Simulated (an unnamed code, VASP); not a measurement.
## Cross-check of Y2S3 (P2_1/m) between VASP and the unnamed code

Wanted: the spread between two codes on one cell, functional and k mesh. The structure shown is the end of the unnamed-code relaxation below.

Main program and level: unnamed code; plane waves, with VASP 6.6.1 beside it; LDA.

## 1. The starting structure

The structure is monoclinic, space group P2_1/m (No. 11). The conventional cell has a = 10.011 Å, b = 3.945 Å, c = 17.237 Å, α = 90.00°, β = 98.68°, γ = 90.00°. Y has 7 S at 2.69 to 2.91 Å nearest. Nearest to Y lie 7 S at 2.65 to 2.87 Å. Nearest to Y lie 6 S at 2.59 to 2.77 Å. Nearest to Y lie 6 S at 2.64 to 2.80 Å. Nearest to Y lie 6 S at 2.65 to 2.77 Å. Nearest to Y lie 7 S at 2.69 to 2.84 Å. Farther neighbours and most contacts between anions are not listed.

Coordinates:

```
Y S
1.0
    10.01071    0.00000    0.00076
     0.00000    3.94514    0.00000
    -2.60403    0.00000   17.03964
Y S
12 18
Direct
  0.18960 0.75000 0.02167
  0.81040 0.25000 0.97833
  0.12459 0.75000 0.43034
  0.87541 0.25000 0.56966
  0.83083 0.75000 0.78034
  0.16917 0.25000 0.21966
  0.18824 0.75000 0.72054
  0.81176 0.25000 0.27946
  0.48412 0.75000 0.39738
  0.51588 0.25000 0.60262
  0.55000 0.75000 0.11520
  0.45000 0.25000 0.88480
  0.05361 0.75000 0.57507
  0.94639 0.25000 0.42493
  0.26563 0.75000 0.87417
  0.73437 0.25000 0.12583
  0.61421 0.75000 0.96564
  0.38579 0.25000 0.03436
  0.63572 0.75000 0.28012
  0.36428 0.25000 0.71988
  0.00596 0.75000 0.26796
  0.99404 0.25000 0.73204
  0.71248 0.75000 0.62889
  0.28752 0.25000 0.37111
  0.95301 0.75000 0.92376
  0.04699 0.25000 0.07624
  0.32100 0.75000 0.18403
  0.67900 0.25000 0.81597
  0.36751 0.75000 0.53284
  0.63249 0.25000 0.46716
```

## 2. The unnamed code: relaxation, LDA

The unnamed code runs on its default PAW (the set named soft_2) files.

This run makes the geometry at which the two programs are then compared.

Input file input.yaml:

```yaml
crystal:
  lattice:
    - [10.2051799, 0.0, 0.0]
    - [0.0, 4.0335515, 0.0]
    - [-2.6559302, 0.0, 17.4297404]
  atoms:
    - { symbol: "Y", position: [0.18882634, 0.75, 0.02049649] }
    - { symbol: "Y", position: [0.81117366, 0.25, 0.97950351] }
    - { symbol: "Y", position: [0.12430139, 0.75, 0.43019717] }
    - { symbol: "Y", position: [0.87569861, 0.25, 0.56980283] }
    - { symbol: "Y", position: [0.82972478, 0.75, 0.78131047] }
    - { symbol: "Y", position: [0.17027522, 0.25, 0.21868953] }
    - { symbol: "Y", position: [0.18734354, 0.75, 0.72054924] }
    - { symbol: "Y", position: [0.81265646, 0.25, 0.27945076] }
    - { symbol: "Y", position: [0.48661205, 0.75, 0.39880834] }
    - { symbol: "Y", position: [0.51338795, 0.25, 0.60119166] }
    - { symbol: "Y", position: [0.54890949, 0.75, 0.11467272] }
    - { symbol: "Y", position: [0.45109051, 0.25, 0.88532728] }
    - { symbol: S, position: [0.05162712, 0.75, 0.57525459] }
    - { symbol: S, position: [0.94837288, 0.25, 0.42474541] }
    - { symbol: S, position: [0.26927806, 0.75, 0.87300842] }
    - { symbol: S, position: [0.73072194, 0.25, 0.12699158] }
    - { symbol: S, position: [0.61563511, 0.75, 0.96699001] }
    - { symbol: S, position: [0.38436489, 0.25, 0.03300999] }
    - { symbol: S, position: [0.63843466, 0.75, 0.28222952] }
    - { symbol: S, position: [0.36156534, 0.25, 0.71777048] }
    - { symbol: S, position: [0.00718769, 0.75, 0.26804989] }
    - { symbol: S, position: [0.99281231, 0.25, 0.73195011] }
    - { symbol: S, position: [0.71056416, 0.75, 0.63096428] }
    - { symbol: S, position: [0.28943584, 0.25, 0.36903572] }
    - { symbol: S, position: [0.95077477, 0.75, 0.92427986] }
    - { symbol: S, position: [0.04922523, 0.25, 0.07572014] }
    - { symbol: S, position: [0.31888013, 0.75, 0.18211985] }
    - { symbol: S, position: [0.68111987, 0.25, 0.81788015] }
    - { symbol: S, position: [0.36794323, 0.75, 0.53144994] }
    - { symbol: S, position: [0.63205677, 0.25, 0.46855006] }
basis:
  ecutwfc: 420
  xc_grid: 2
hamiltonian:
  xc: lda
kpoints:
  mp_grid: { grid: [3, 7, 2] }
scf:
  occupations: { method: fermi_dirac, width: 0.01 }
  max_iter: 150
output:
  forces: true
  stress: true
relax:
  f_tol: 0.01
  max_steps: 60
  cell: {}
checkpoint:
  write: "../lda.run"
  compress: false
  write_wavefunctions: false
  write_every: 100000
```

Command:

```console
$ dft run input.yaml --threads 4 --pin off --max-ram 5652MiB --backend cpu --events-out ev --progress --plain --runs-dir out
```

Numbers of over 12 decimals in the logs are rounded to 6 here.

Output:

```text
Engine: dft, aarch64-unknown-linux-gnu
Pseudopotentials: kind: paw
Pseudopotential: Y, paw, valence charge 11, recommended cutoff 420 eV (normal), Y.paw
Pseudopotential: S, paw, valence charge 6, recommended cutoff 420 eV (normal), S.paw
Functional definition: SPW92
  exchange = slater_x
  correlation = pw_c
Crystal: 30 atoms, lattice volume = 717.462 Å³
Basis set: ecut = 420 eV, 14065 PW (Γ), exchange–correlation on 144×54×240 points (8 copies of the dense FFT grid, shifted against one another)
Bands: 150, of which v1, the nominal top of the filled ones, is band 120 counted from 1 (119 counted from 0)
Symmetry: 4 space group operations
Space group: P21/m (ITA 11), of the structure as read, at distance tolerance 9.0e-5 Å
k-points: 16 of 42
Non-local potential: Y, projectors of the file, l = 0: 3, l = 1: 2, l = 2: 2, l = 3: 1
Non-local potential: S, projectors of the file, l = 0: 2, l = 1: 2, l = 2: 2
PAW form: soft (Blöchl's): semilocal exchange-correlation on the pseudo side does not see the compensation charge
PAW frozen core: Y, regenerated for the run's functional, and the local potential with it (the file was generated under x = pbe(κ = 0.804, μ = 0.219515), c = pbe(β = 0.066725))
PAW frozen core: S, regenerated for the run's functional, and the local potential with it (the file was generated under x = pbe(κ = 0.804, μ = 0.219515), c = pbe(β = 0.066725))
PAW one-centre angular grid: Y, 590 points (default); XC on 64 Gauss nodes
PAW one-centre angular grid: S, 110 points (default); XC on 64 Gauss nodes
Initial density: superposition of atomic densities (neutral atoms: chi_scale 0, normalization atom), corrected by the library's trained network
Initial wavefunctions: pseudopotential atomic-orbital guess
Functional: x = slater, c = lda
SCF iter   1: F=—  HF=-60662.840326 eV  |F-HF|=—  |Δ(HF+E_count)|=         —  Δρ=6.26e-3  dr2=3.08e-1  ethr=1.77e-3  ⟨swp⟩=5.6  Hψ=8641  notcnv=0  defer=115
preconditioner: auto → Resta (q_TF=auto, 2.273 Å⁻¹)  ε∞=5.7  [insulator: Δε(μ)=1.285 eV  Ē_g=7.654 eV  σ=0.010 eV  W_gap=1.00  n_scr=148 (ndim 8)  ℏωp=16.6 eV  f_vac=0.020  D(μ)=0.00/eV (n_scr^D=0)  ε∞_Penn≈5.7]
SCF iter   2: F=—  HF=-60662.780848 eV  |F-HF|=—  |Δ(HF+E_count)|=   5.95e-2  Δρ=3.15e-3  dr2=5.38e-2  ethr=1.28e-4  ⟨swp⟩=2.0  Hψ=3692  notcnv=0  defer=390
SCF iter   3: F=—  HF=-60662.769046 eV  |F-HF|=—  |Δ(HF+E_count)|=   1.18e-2  Δρ=7.23e-4  dr2=3.78e-3  ethr=2.24e-5  ⟨swp⟩=2.1  Hψ=2789  notcnv=0  defer=390
SCF iter   4: F=—  HF=-60662.768621 eV  |F-HF|=—  |Δ(HF+E_count)|=   4.26e-4  Δρ=1.20e-4  dr2=1.82e-4  ethr=1.57e-6  ⟨swp⟩=2.4  Hψ=3104  notcnv=0  defer=390
SCF iter   5: F=—  HF=-60662.768641 eV  |F-HF|=—  |Δ(HF+E_count)|=   1.99e-5  Δρ=3.32e-5  dr2=1.75e-5  ethr=7.56e-8  ⟨swp⟩=2.0  Hψ=2799  notcnv=0  defer=390
SCF iter   6: F=—  HF=-60662.769164 eV  |F-HF|=—  |Δ(HF+E_count)|=   5.23e-4  Δρ=1.18e-5  dr2=2.24e-6  ethr=7.31e-9  ⟨swp⟩=2.0  Hψ=3213  notcnv=0  defer=390
SCF iter   7: F=—  HF=-60662.769164 eV  |F-HF|=—  |Δ(HF+E_count)|=   6.36e-8  Δρ=3.03e-6  dr2=1.02e-7  ethr=9.34e-10  ⟨swp⟩=2.0  Hψ=3162  notcnv=0  defer=390
SCF iter   8: F=-60662.769164 eV  HF=-60662.769164 eV  |F-HF|=4.53e-9  |Δ(HF+E_count)|=   3.56e-8  Δρ=8.14e-7  dr2=1.09e-8  ethr=4.17e-11  ⟨swp⟩=3.9  Hψ=6462  notcnv=0
SCF 1 converged in 8 iterations: F = -60662.769164 eV  dr2 = 1.09e-8
  greatest PAW one-centre occupation: 0.992 electrons in one spin orbital (limit 2), on the Y atom at site 5 (counted from 0), in its partial waves of l = 0
relax step   1: F+E_penalty+E_count = -60662.76916420 eV  Δ(F+E_penalty+E_count) = +0.000e0 eV  max|allowed force component| = 1.247e-1 eV/Å  Δτ_max = 0.0000 Å  P = -4.593 GPa  Ω = 717.462 Å³  (8 SCF iters, dr2 threshold 1.00e-7 eV, accepted)
[...]
relax step   6: F+E_penalty+E_count = -60663.42506723 eV  Δ(F+E_penalty+E_count) = -1.926e-4 eV  max|allowed force component| = 6.134e-3 eV/Å  Δτ_max = 0.0046 Å  P = -0.001 GPa  Ω = 672.966 Å³  energy of the carried Pulay correction = +1.561e-3 eV  (5 SCF iters, dr2 threshold 2.16e-8 eV, accepted)
[...]
relax step   7: F+E_penalty+E_count = -60663.42346806 eV  Δ(F+E_penalty+E_count) = +1.599e-3 eV  max|allowed force component| = 6.135e-3 eV/Å  Δτ_max = 0.0000 Å  P = +0.000 GPa  Ω = 672.966 Å³  stress off target by 8.16e-3 GPa  SCF on the basis re-selected at this cell (its energy is not comparable with the rows above)  (4 SCF iters)
basis re-selected at this cell: Δ(F+E_penalty+E_count) = +1.599e-3 eV, ΔP = +0.001 GPa vs the last step (what re-selecting the basis moved, of the pressure what is left beyond the Pulay correction that the steps carried, after the strain that the cell walked since its last selection, with what the two solves' SCF thresholds leave and, on support functions, any second-order correction that the steps lacked; it is no m [...]
SCF converged after 4 iterations
Free energy (F): -60663.423468 eV
Harris-Foulkes:  -60663.423468 eV  (|F-HF|=8.73e-11)
Internal energy: -60663.423468 eV  (E = F + TS)
E sigma→0 (E₀):  -60663.423468 eV
Fermi energy:    8.471103 eV
--- Per-component energies (eV) ---
  E_band       = -1339.193178
  E_kinetic    = 5633.550124
  E_local      = -9742.944804  (includes V_loc(G=0)·N_el)
  E_nonlocal   = 1171.032480
  E_hartree    = 3189.157306
  E_xc         = -3824.157995
  E_vxc        = -4001.873514  (∫ρ·V_xc dr)
  E_paw        = -42931.223886  (= ΣΔE_a)
  E_vpaw       = -777.272124  (= ΣTr[D̂ρ^β])
  E_aug_tail   = 0.000045  (compensation charges beyond the density's cutoff)
  E_ewald      = -14165.549323
  E_core_change = 6.712585  (= ΣΔE_core)
  E_smearing   = -0.000000  (= −TS)
  E_closure    = 0.000000  (closes the sum)
  Σ components = -60663.423468   (vs F -60663.423468, Δ=0.00e0)
--- Forces (eV/Å), atoms counted from 1 ---
  atom   1  Y     -0.00090276     0.00000000     0.00064614
  atom   2  Y      0.00090276    -0.00000000    -0.00064614
  atom   3  Y      0.00002582    -0.00000000     0.00079592
  atom   4  Y     -0.00002582     0.00000000    -0.00079592
  atom   5  Y      0.00020991     0.00000000     0.00089862
  atom   6  Y     -0.00020991    -0.00000000    -0.00089862
  atom   7  Y     -0.00231046    -0.00000000     0.00137012
  atom   8  Y      0.00231046     0.00000000    -0.00137012
  atom   9  Y     -0.00027837    -0.00000000    -0.00044800
  atom  10  Y      0.00027837     0.00000000     0.00044800
  atom  11  Y     -0.00039777    -0.00000000    -0.00194679
  atom  12  Y      0.00039777     0.00000000     0.00194679
  atom  13  S      0.00133094     0.00000000     0.00187775
  atom  14  S     -0.00133094    -0.00000000    -0.00187775
  atom  15  S     -0.00065401    -0.00000000     0.00093696
  atom  16  S      0.00065401     0.00000000    -0.00093696
  atom  17  S      0.00021680    -0.00000000     0.00066418
  atom  18  S     -0.00021680     0.00000000    -0.00066418
  atom  19  S     -0.00098446     0.00000000     0.00613510
  atom  20  S      0.00098446    -0.00000000    -0.00613510
  atom  21  S      0.00022369    -0.00000000     0.00093055
  atom  22  S     -0.00022369     0.00000000    -0.00093055
  atom  23  S      0.00133297     0.00000000     0.00031576
  atom  24  S     -0.00133297    -0.00000000    -0.00031576
  atom  25  S     -0.00011725    -0.00000000     0.00034384
  atom  26  S      0.00011725     0.00000000    -0.00034384
  atom  27  S     -0.00111075    -0.00000000    -0.00143566
  atom  28  S      0.00111075     0.00000000     0.00143566
  atom  29  S     -0.00164029     0.00000000     0.00176566
  atom  30  S      0.00164029    -0.00000000    -0.00176566
  max |Σ_I F_I| component: 2.17e-19 eV/Å
--- Stress (GPa, compression-positive) ---
        0.004414       0.000000      -0.004712
        0.000000      -0.006068      -0.000000
       -0.004712      -0.000000       0.002226
  P = ⅓ Tr σ = 0.0002 GPa (0.002 kbar)
--- Relaxed structure (6 steps of the walk, 5 accepted, 1 SCFs on fresh bases) ---
  F+E_penalty+E_count = -60663.42346806 eV   max|allowed force component| = 6.135e-3 eV/Å   (the final SCF, on the basis selected at the relaxed cell)
  cell:  # Å, volume = 672.9658 Å³
    - [10.010707, 0, 0.000756593]
    - [0, 3.945144, 0]
    - [-2.604026, 0, 17.039637]
  atoms:
    - { symbol: Y, position: [0.189605, 0.750000, 0.021674] }
    - { symbol: Y, position: [0.810395, 0.250000, 0.978326] }
    - { symbol: Y, position: [0.124586, 0.750000, 0.430344] }
    - { symbol: Y, position: [0.875414, 0.250000, 0.569656] }
    - { symbol: Y, position: [0.830831, 0.750000, 0.780344] }
    - { symbol: Y, position: [0.169169, 0.250000, 0.219656] }
    - { symbol: Y, position: [0.188237, 0.750000, 0.720541] }
    - { symbol: Y, position: [0.811763, 0.250000, 0.279459] }
    - { symbol: Y, position: [0.484124, 0.750000, 0.397382] }
    - { symbol: Y, position: [0.515876, 0.250000, 0.602618] }
    - { symbol: Y, position: [0.550001, 0.750000, 0.115203] }
    - { symbol: Y, position: [0.449999, 0.250000, 0.884797] }
    - { symbol: S, position: [0.053612, 0.750000, 0.575071] }
    - { symbol: S, position: [0.946388, 0.250000, 0.424929] }
    - { symbol: S, position: [0.265631, 0.750000, 0.874172] }
    - { symbol: S, position: [0.734369, 0.250000, 0.125828] }
    - { symbol: S, position: [0.614208, 0.750000, 0.965639] }
    - { symbol: S, position: [0.385792, 0.250000, 0.034361] }
    - { symbol: S, position: [0.635721, 0.750000, 0.280119] }
    - { symbol: S, position: [0.364279, 0.250000, 0.719881] }
    - { symbol: S, position: [0.00595646, 0.750000, 0.267955] }
    - { symbol: S, position: [0.994044, 0.250000, 0.732045] }
    - { symbol: S, position: [0.712476, 0.750000, 0.628887] }
    - { symbol: S, position: [0.287524, 0.250000, 0.371113] }
    - { symbol: S, position: [0.953009, 0.750000, 0.923757] }
    - { symbol: S, position: [0.046991, 0.250000, 0.076243] }
    - { symbol: S, position: [0.320999, 0.750000, 0.184025] }
    - { symbol: S, position: [0.679001, 0.250000, 0.815975] }
    - { symbol: S, position: [0.367509, 0.750000, 0.532838] }
    - { symbol: S, position: [0.632491, 0.250000, 0.467162] }
```

The job ended after 3.5 min (4 threads of Arm Neoverse V1, shared host; peak memory 3 GiB).

Reading the cycles: dr2 is the Hartree energy of the density residual (eV), the measure of convergence; HF is the Harris–Foulkes estimate of the energy, which meets the free energy F at convergence.

(Continued in part 2 of 2.)

[Lines on the potential files, build, host, timing and source positions are cut from VASP's logs without a mark.]

[Logs are printed without paths, hosts, clocks, repeated set-up lines and the standing remarks that a program may print on its own settings, such as how far it seeks lower states.]

[Hosts, paths, dates, database ids (printed as entryN), source tags and the programs' standing remarks are cut or masked in the printed files.]

[VASP runs that did not converge can be left out without a line of their own.]
